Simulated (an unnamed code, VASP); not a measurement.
# Cross-check of SnS2 (Berndtite-2T) between VASP and the unnamed code

One calculation is typed for both programs; each brings its own data sets. How far apart do they land? The structure shown comes from an earlier run, which isn't shown and may have moved the atoms alone.

Program: the unnamed code. Level of theory: plane waves, with VASP 6.6.1 beside it; PBEsol and LDA. Results are calculated unless marked as measured.

## Step 1: The starting structure

It takes space group P-3m1 (No. 164, trigonal). The conventional cell has a = 3.655 Å, b = 3.655 Å, c = 5.982 Å, α = 90.00°, β = 90.00°, γ = 120.00°. Sn has 6 S at 2.57 Å nearest. S has 3 Sn at 2.57 Å nearest. Farther neighbours and most contacts between anions are not listed.

## Step 2: unnamed code: elastic constants, PBEsol

The unnamed code runs on its default PAW (the set named soft_2) files.

Elastic constants are differences of stresses under small strains, so they test the stress and the mesh.

The input, input.yaml:

```yaml
crystal:
  lattice:
    - [3.6549595329, 0.0, 0.0]
    - [-1.8274797664, 3.1652878053, 0.0]
    - [0.0, 0.0, 5.9823905062]
  atoms:
    - { symbol: Sn, position: [0.0, 0.0, 0.0] }
    - { symbol: S, position: [0.3333333333, 0.6666666667, 0.2460490301] }
    - { symbol: S, position: [0.6666666667, 0.3333333333, 0.7539509699] }
kpoints:
  mp_grid: { grid: [6, 6, 2] }
hamiltonian:
  xc: pbesol
scf:
  occupations: { method: gaussian, width: 0.02 }
output:
  forces: true
  stress: true
  eigenvalues: true
elastic:
  mode: relaxed_ion
  stencil: two_point
```

Started as:

```console
$ dft run input.yaml --threads 4 --pin off --max-ram 8192MiB --backend cpu --events-out ev --progress --plain --runs-dir out
```

Numbers of over 12 decimals in the logs are rounded to 6 here.

The log of the run:

```text
Engine: dft, aarch64-unknown-linux-gnu
Pseudopotentials: kind: paw
Pseudopotential: Sn, paw, valence charge 14, recommended cutoff 420 eV (normal), Sn.paw
Pseudopotential: S, paw, valence charge 6, recommended cutoff 420 eV (normal), S.paw
Functional definition: PBEsol
  exchange = pbesol_x
  correlation = pbesol_c
Crystal: 3 atoms, lattice volume = 69.210 Å³
Basis set: ecut = 420 eV, 1315 PW (Γ), exchange–correlation on 50×50×90 points (8 copies of the dense FFT grid, shifted against one another)
Bands: 17, of which v1, the nominal top of the filled ones, is band 13 counted from 1 (12 counted from 0)
Symmetry: 12 space group operations
Space group: P-3m1 (ITA 164), of the structure as read, at distance tolerance 4.1e-5 Å
k-points: 14 of 72
Non-local potential: Sn, projectors of the file, l = 0: 2, l = 1: 2, l = 2: 2, l = 3: 2
Non-local potential: S, projectors of the file, l = 0: 2, l = 1: 2, l = 2: 2
PAW form: soft (Blöchl's): semilocal exchange-correlation on the pseudo side does not see the compensation charge
PAW frozen core: Sn, regenerated for the run's functional, and the local potential with it (the file was generated under x = pbe(κ = 0.804, μ = 0.219515), c = pbe(β = 0.066725))
PAW frozen core: S, regenerated for the run's functional, and the local potential with it (the file was generated under x = pbe(κ = 0.804, μ = 0.219515), c = pbe(β = 0.066725))
PAW one-centre angular grid: Sn, 590 points (default); XC on 64 Gauss nodes
PAW one-centre angular grid: S, 110 points (default); XC on 64 Gauss nodes
Initial density: superposition of atomic densities (neutral atoms: chi_scale 0, normalization atom), corrected by the library's trained network
Initial wavefunctions: pseudopotential atomic-orbital guess
Functional: x = pbesol(κ = 0.804, μ = 0.123457), c = pbesol(β = 0.046)
SCF iter   1: F=—  HF=-7720.838799 eV  |F-HF|=—  |Δ(HF+E_count)|=         —  Δρ=4.72e-3  dr2=2.48e-2  ethr=1.77e-3  ⟨swp⟩=6.6  Hψ=1440  notcnv=0
preconditioner: auto → Resta (q_TF=auto, 2.318 Å⁻¹)  ε∞=3.0  [insulator: Δε(μ)=1.412 eV  Ē_g=15.938 eV  σ=0.020 eV  W_gap=1.00  n_scr=22 (ndim 8)  ℏωp=22.8 eV  f_vac=0.028  D(μ)=0.00/eV (n_scr^D=0)  ε∞_Penn≈3.0]
SCF iter   2: F=—  HF=-7720.831099 eV  |F-HF|=—  |Δ(HF+E_count)|=   7.70e-3  Δρ=1.74e-3  dr2=2.38e-3  ethr=9.56e-5  ⟨swp⟩=2.6  Hψ=461  notcnv=0
SCF iter   3: F=—  HF=-7720.830575 eV  |F-HF|=—  |Δ(HF+E_count)|=   5.24e-4  Δρ=4.73e-4  dr2=1.37e-4  ethr=9.17e-6  ⟨swp⟩=2.0  Hψ=476  notcnv=0
SCF iter   4: F=—  HF=-7720.830605 eV  |F-HF|=—  |Δ(HF+E_count)|=   3.04e-5  Δρ=1.84e-4  dr2=2.30e-5  ethr=5.28e-7  ⟨swp⟩=2.0  Hψ=348  notcnv=0
SCF iter   5: F=—  HF=-7720.830635 eV  |F-HF|=—  |Δ(HF+E_count)|=   2.92e-5  Δρ=2.84e-5  dr2=5.72e-7  ethr=8.83e-8  ⟨swp⟩=2.2  Hψ=322  notcnv=0
SCF iter   6: F=—  HF=-7720.830637 eV  |F-HF|=—  |Δ(HF+E_count)|=   1.94e-6  Δρ=5.95e-6  dr2=2.54e-8  ethr=2.20e-9  ⟨swp⟩=2.0  Hψ=402  notcnv=0
SCF iter   7: F=—  HF=-7720.830637 eV  |F-HF|=—  |Δ(HF+E_count)|=   8.35e-8  Δρ=1.23e-6  dr2=1.52e-9  ethr=9.75e-11  ⟨swp⟩=2.0  Hψ=338  notcnv=0
SCF iter   8: F=—  HF=-7720.830637 eV  |F-HF|=—  |Δ(HF+E_count)|=   3.10e-9  Δρ=3.36e-7  dr2=8.10e-11  ethr=5.84e-12  ⟨swp⟩=2.0  Hψ=419  notcnv=0
SCF iter   9: F=—  HF=-7720.830637 eV  |F-HF|=—  |Δ(HF+E_count)|=  7.91e-11  Δρ=6.07e-8  dr2=3.15e-12  ethr=3.11e-13 (applied; sched 1.00e-12)  ⟨swp⟩=2.0  Hψ=419  notcnv=0
SCF iter  10: F=—  HF=-7720.830637 eV  |F-HF|=—  |Δ(HF+E_count)|=  1.82e-12  Δρ=1.15e-8  dr2=1.12e-13  ethr=1.21e-14 (applied; sched 1.00e-12)  ⟨swp⟩=2.8  Hψ=413  notcnv=0
SCF iter  11: F=-7720.830637 eV  HF=-7720.830637 eV  |F-HF|=9.09e-13  |Δ(HF+E_count)|=  1.82e-12  Δρ=3.00e-9  dr2=1.12e-14  ethr=1.00e-12  ⟨swp⟩=4.3  Hψ=768  notcnv=0
SCF 1 converged in 11 iterations: F = -7720.830637 eV  dr2 = 1.12e-14
  greatest PAW one-centre occupation: 0.994 electrons in one spin orbital (limit 2), on the Sn atom at site 0 (counted from 0), in its partial waves of l = 2
relax step   1: F+E_penalty+E_count = -7720.83063668 eV  Δ(F+E_penalty+E_count) = +0.000e0 eV  max|allowed force component| = 4.582e-4 eV/Å  Δτ_max = 0.0000 Å  (11 SCF iters, accepted)
[...]
relax step   1: F+E_penalty+E_count = -7720.83059993 eV  Δ(F+E_penalty+E_count) = +0.000e0 eV  max|allowed force component| = 1.244e-2 eV/Å  Δτ_max = 0.0000 Å  (9 SCF iters, accepted)
[...]
relax step   2: F+E_penalty+E_count = -7720.83063157 eV  Δ(F+E_penalty+E_count) = -3.165e-5 eV  max|allowed force component| = 1.425e-4 eV/Å  Δτ_max = 0.0025 Å  (8 SCF iters, accepted)
[...]
relax step   3: F+E_penalty+E_count = -7720.83063158 eV  Δ(F+E_penalty+E_count) = -1.915e-9 eV  max|allowed force component| = 2.695e-7 eV/Å  Δτ_max = 0.0000 Å  (5 SCF iters, accepted)
iter 1 solved again at ethr=1.00e-12 eV; its pass at ethr=3.10e-3 eV (dr2=4.31e-11 eV) is discarded
SCF iter   1: F=—  HF=-7720.830617 eV  |F-HF|=—  |Δ(HF+E_count)|=         —  Δρ=4.57e-7  dr2=4.66e-11  ethr=1.00e-12  ⟨swp⟩=2.0  Hψ=2607  notcnv=0
SCF iter   2: F=—  HF=-7720.830632 eV  |F-HF|=—  |Δ(HF+E_count)|=   1.42e-5  Δρ=2.22e-7  dr2=1.61e-11  ethr=1.79e-13 (applied; sched 1.00e-12)  ⟨swp⟩=3.0  Hψ=986  notcnv=0
SCF iter   3: F=—  HF=-7720.830632 eV  |F-HF|=—  |Δ(HF+E_count)|=  9.09e-13  Δρ=1.46e-7  dr2=5.59e-12  ethr=6.17e-14 (applied; sched 1.00e-12)  ⟨swp⟩=1.0  Hψ=442  notcnv=0
SCF iter   4: F=—  HF=-7720.830632 eV  |F-HF|=—  |Δ(HF+E_count)|=  1.82e-12  Δρ=9.70e-8  dr2=2.24e-12  ethr=2.15e-14 (applied; sched 1.00e-12)  ⟨swp⟩=1.0  Hψ=442  notcnv=0
SCF iter   5: F=—  HF=-7720.830632 eV  |F-HF|=—  |Δ(HF+E_count)|=  1.82e-12  Δρ=4.64e-8  dr2=4.44e-13  ethr=8.62e-15 (applied; sched 1.00e-12)  ⟨swp⟩=1.4  Hψ=512  notcnv=0
SCF iter   6: F=—  HF=-7720.830632 eV  |F-HF|=—  |Δ(HF+E_count)|=  9.09e-13  Δρ=2.85e-8  dr2=1.86e-13  ethr=1.71e-15 (applied; sched 1.00e-12)  ⟨swp⟩=1.0  Hψ=442  notcnv=0
SCF iter   7: F=-7720.830632 eV  HF=-7720.830632 eV  |F-HF|=1.82e-12  |Δ(HF+E_count)|=  1.82e-12  Δρ=8.52e-9  dr2=1.57e-14  ethr=1.00e-12  ⟨swp⟩=4.2  Hψ=1293  notcnv=0
SCF 30 converged in 7 iterations: F = -7720.830632 eV  dr2 = 1.57e-14
SCF converged after 9 iterations
Free energy (F): -7720.830637 eV
Harris-Foulkes:  -7720.830637 eV  (|F-HF|=3.64e-12)
Internal energy: -7720.830637 eV  (E = F + TS)
E sigma→0 (E₀):  -7720.830637 eV
Fermi energy:    6.849342 eV
--- Per-component energies (eV) ---
  E_band       = -126.734764
  E_kinetic    = 400.480018
  E_local      = -1639.140820  (includes V_loc(G=0)·N_el)
  E_nonlocal   = 29.102085
  E_hartree    = 863.156516
  E_xc         = -569.365329
  E_vxc        = -269.390245  (∫ρ·V_xc dr)
  E_paw        = -5239.528100  (= ΣΔE_a)
  E_vpaw       = -374.098831  (= ΣTr[D̂ρ^β])
  E_aug_tail   = 0.000003  (compensation charges beyond the density's cutoff)
  E_ewald      = -1565.943748
  E_core_change = 0.408738  (= ΣΔE_core)
  E_smearing   = -0.000000  (= −TS)
  E_closure    = 0.000000  (closes the sum)
  Σ components = -7720.830637   (vs F -7720.830637, Δ=0.00e0)
--- Forces (eV/Å), atoms counted from 1 ---
  atom   1  Sn     0.00000000    -0.00000000     0.00000000
  atom   2  S     -0.00000000    -0.00000000    -0.00000003
  atom   3  S      0.00000000     0.00000000     0.00000003
  max |Σ_I F_I| component: 5.55e-17 eV/Å
--- Stress (GPa, compression-positive) ---
        0.000001       0.000000       0.000000
        0.000000       0.000001      -0.000000
        0.000000      -0.000000       0.011039
  P = ⅓ Tr σ = 0.0037 GPa (0.037 kbar)
--- Band table (eV; the first three rows and the last of 14) ---
  k-point 0: bands = [... 9 lower, 5.5478, 5.8486, 5.8486, 6.1236, 8.0117, 9.7054, 11.5076, 11.5076]
  k-point 1: bands = [... 9 lower, 5.4762, 5.4762, 5.9630, 5.9630, 9.1377, 9.7673, 11.2872, 11.2872]
  k-point 2: bands = [... 9 lower, 4.7949, 4.7976, 6.0642, 6.0916, 8.9815, 10.5198, 11.5716, 12.0097]
  k-point 13: bands = [... 9 lower, 2.1394, 2.6243, 5.7971, 5.7971, 9.1371, 11.4728, 11.4728, 13.2051]
--- Elastic constants: 3 strain directions × 2 members + reference (group order 12) ---
  dense FFT box of the reference and of every strained cell: 25×25×45
  strains applied: 11, 33, 23; error gains: componentwise 1.00 (the most a stress slope's error grows in a printed constant), spectral 1.41 (1 for all six strains in a standard setting)
  reference relaxed by the batch: 3 steps; max|allowed force component| 4.58e-4 eV/Å at the deck's positions, 3.02e-8 at the last accepted step, 2.59e-8 by the solve of record
  largest displacement 4.2e-5 Å; the constants are those of the deck's cell at these positions:
  atoms:
    - { symbol: Sn, position: [0, 0, 0.0] }
    - { symbol: S, position: [0.333333, 0.666667, 0.246042] }
    - { symbol: S, position: [0.666667, 0.333333, 0.753958] }
  C = ∂σ_k/∂η_j (tension-positive GPa; Voigt order 11 22 33 23 13 12):
       123.699     31.938      7.680      0.129      0.000     -0.000
        31.938    123.699      7.680     -0.129     -0.000     -0.000
         7.669      7.669     14.254      0.000      0.000     -0.000
         0.134     -0.134     -0.000      7.193     -0.000     -0.000
         0.000     -0.000      0.000     -0.000      7.193      0.134
        -0.000     -0.000      0.000     -0.000      0.129     45.881
  reference stress σ⁰ (GPa):     -0.000     -0.000     -0.011      0.000     -0.000     -0.000
  C* (energy form; C + prestress term) asymmetry max|C*_kj − C*_jk| = 2.195e-2 GPa — a small one proves nothing (zero by symmetry where the batch's group is 432, −43m or m−3m); a large one is finite-difference/SCF noise where every solve meets its electron count
  moduli (Voigt/Reuss/Hill, GPa): K = 39.58/13.69/26.64   G = 26.34/11.50/18.92   E = 45.90   ν = 0.213
  mechanically stable: yes (min eigenvalue of sym C = 7.19 GPa)
  strain η (Voigt 11):  stress-route row diagonal C_11 = 123.70 GPa, energy-path curvature d²(F+E_count+ΔE)/dδ²/Ω₀ = 123.80 GPa
         δ    σ_11 (GPa)             F (eV)   n_scf  n_hpsi   n_pw
    -2.000e-3      -0.2492       -7720.8305370       6    7021   1362   relax 4 steps, max|allowed force component| 5.58e-8 eV/Å
     2.000e-3       0.2456       -7720.8305280       8    7754   1368   relax 3 steps, max|allowed force component| 1.27e-7 eV/Å
  strain η (Voigt 33):  stress-route row diagonal C_33 = 14.25 GPa, energy-path curvature d²(F+E_count+ΔE)/dδ²/Ω₀ = 14.00 GPa
         δ    σ_33 (GPa)             F (eV)   n_scf  n_hpsi   n_pw
    -2.000e-3      -0.0403       -7720.8306110       7    3914   1362   relax 3 steps, max|allowed force component| 1.37e-7 eV/Å
     2.000e-3       0.0167       -7720.8306537       7    3857   1372   relax 3 steps, max|allowed force component| 1.74e-7 eV/Å
  strain η (Voigt 23):  stress-route row diagonal C_44 = 7.19 GPa, energy-path curvature d²(F+E_count+ΔE)/dδ²/Ω₀ = 7.16 GPa
         δ    σ_23 (GPa)             F (eV)   n_scf  n_hpsi   n_pw
    -2.000e-3      -0.0145       -7720.8306314       6    6991   1364   relax 4 steps, max|allowed force component| 5.71e-7 eV/Å
     2.000e-3       0.0143       -7720.8306316       7    7224   1364   relax 3 steps, max|allowed force component| 2.69e-7 eV/Å
```

Wall time 11 s (4 threads of Arm Neoverse V2, shared host); peak memory 0.37 GiB.

[end of part 1 of 3]

[Lines on the potential files, build, host, timing and source positions are cut from VASP's logs without a mark.]

[Logs are printed without paths, hosts, clocks, repeated set-up lines and the standing remarks that a program may print on its own settings, such as how far it seeks lower states.]

[Hosts, paths, dates, database ids (printed as entryN), source tags and the programs' standing remarks are cut or masked in the printed files.]

[VASP runs that did not converge can be left out without a line of their own.]
